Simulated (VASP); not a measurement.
Wanted: the native input for a VASP 6.6.1 run.

```
Task                   : single point
Functional             : LDA
Potentials or basis    : VASP PAW LDA potentials, release 64 (K_sv, Cl)
Cutoff                 : 520 eV
k mesh                 : 1 × 2 × 1
Occupations            : fermi-dirac, width 0.05 eV
Spin                   : no spin polarisation
Dipole correction      : no
Further INCAR settings : LREAL = Auto; ALGO = Normal; EDIFF = 1e-06; NBANDS = 78
```

The structure of KCl lies in POSCAR:

```
KCl
1.0
    8.8865540000      0.0000000000      0.0000000000
    0.0000000000      6.2837430000      0.0000000000
    0.0000000000      0.0000000000     19.6649160000
K Cl
8 8
Direct
    0.0000000000      0.0000000000      0.0508519843
    0.7101852979      0.5170166889      0.1608041448
    0.1690306501      0.4729346824      0.1595989528
    0.5000025882      0.0000000000      0.0508519843
    0.4811313812      0.0803342848      0.2678272310
    0.2648383164      0.6880612399      0.3571131451
    0.6898737126      0.5265014817      0.3661698835
   -0.0235636896      0.0543625034      0.3120938833
    0.2302467301      0.0083071507      0.1585107203
    0.5000025882      0.5000045355      0.0508519843
    0.0000000000      0.5000045355      0.0508519843
    0.7434490355     -0.0105510362      0.1430008651
    0.7161043527      0.0409946747      0.3697854595
   -0.0027794801      0.5088845931      0.2908326687
    0.4787119957      0.5464736543      0.2533954378
    0.2465522631      0.1918760840      0.3850664808
```

The input as run:

INCAR

```
SYSTEM = KCl
PREC = Accurate ; ENCUT = 520
EDIFF = 1E-6 ; ISMEAR = -1
SIGMA = 0.05 ; LREAL = Auto
LASPH = .True. ; NELM = 60
ALGO = Normal ; ISIF = 2
LWAVE = .False. ; LCHARG = .False.
GGA = CA ; NBANDS = 78
```

KPOINTS

```
Automatic mesh
0
Gamma
  1 2 1
  0 0 0
```

Potentials or basis: VASP PAW LDA potentials, release 64 (K_sv, Cl).

The run is started by

```console
$ cat potpaw_LDA.64/K_sv/POTCAR potpaw_LDA.64/Cl/POTCAR > POTCAR
$ mpirun -np 1 vasp_std > vasp.out
```

Results of the run:

```
Largest force          : 1.462 eV/Å
Band gap on the k mesh : 3.58 eV
```

Caveat: the k points lie up to 0.71 Å⁻¹ apart; the atoms stand as in a frame of molecular dynamics.

Run time: 6.5 min on 1 thread of Intel(R) Xeon(R) Platinum 8259CL CPU @ 2.50GHz (Skylake/Cascade Lake), on a shared host, peak memory 0.67 GiB.
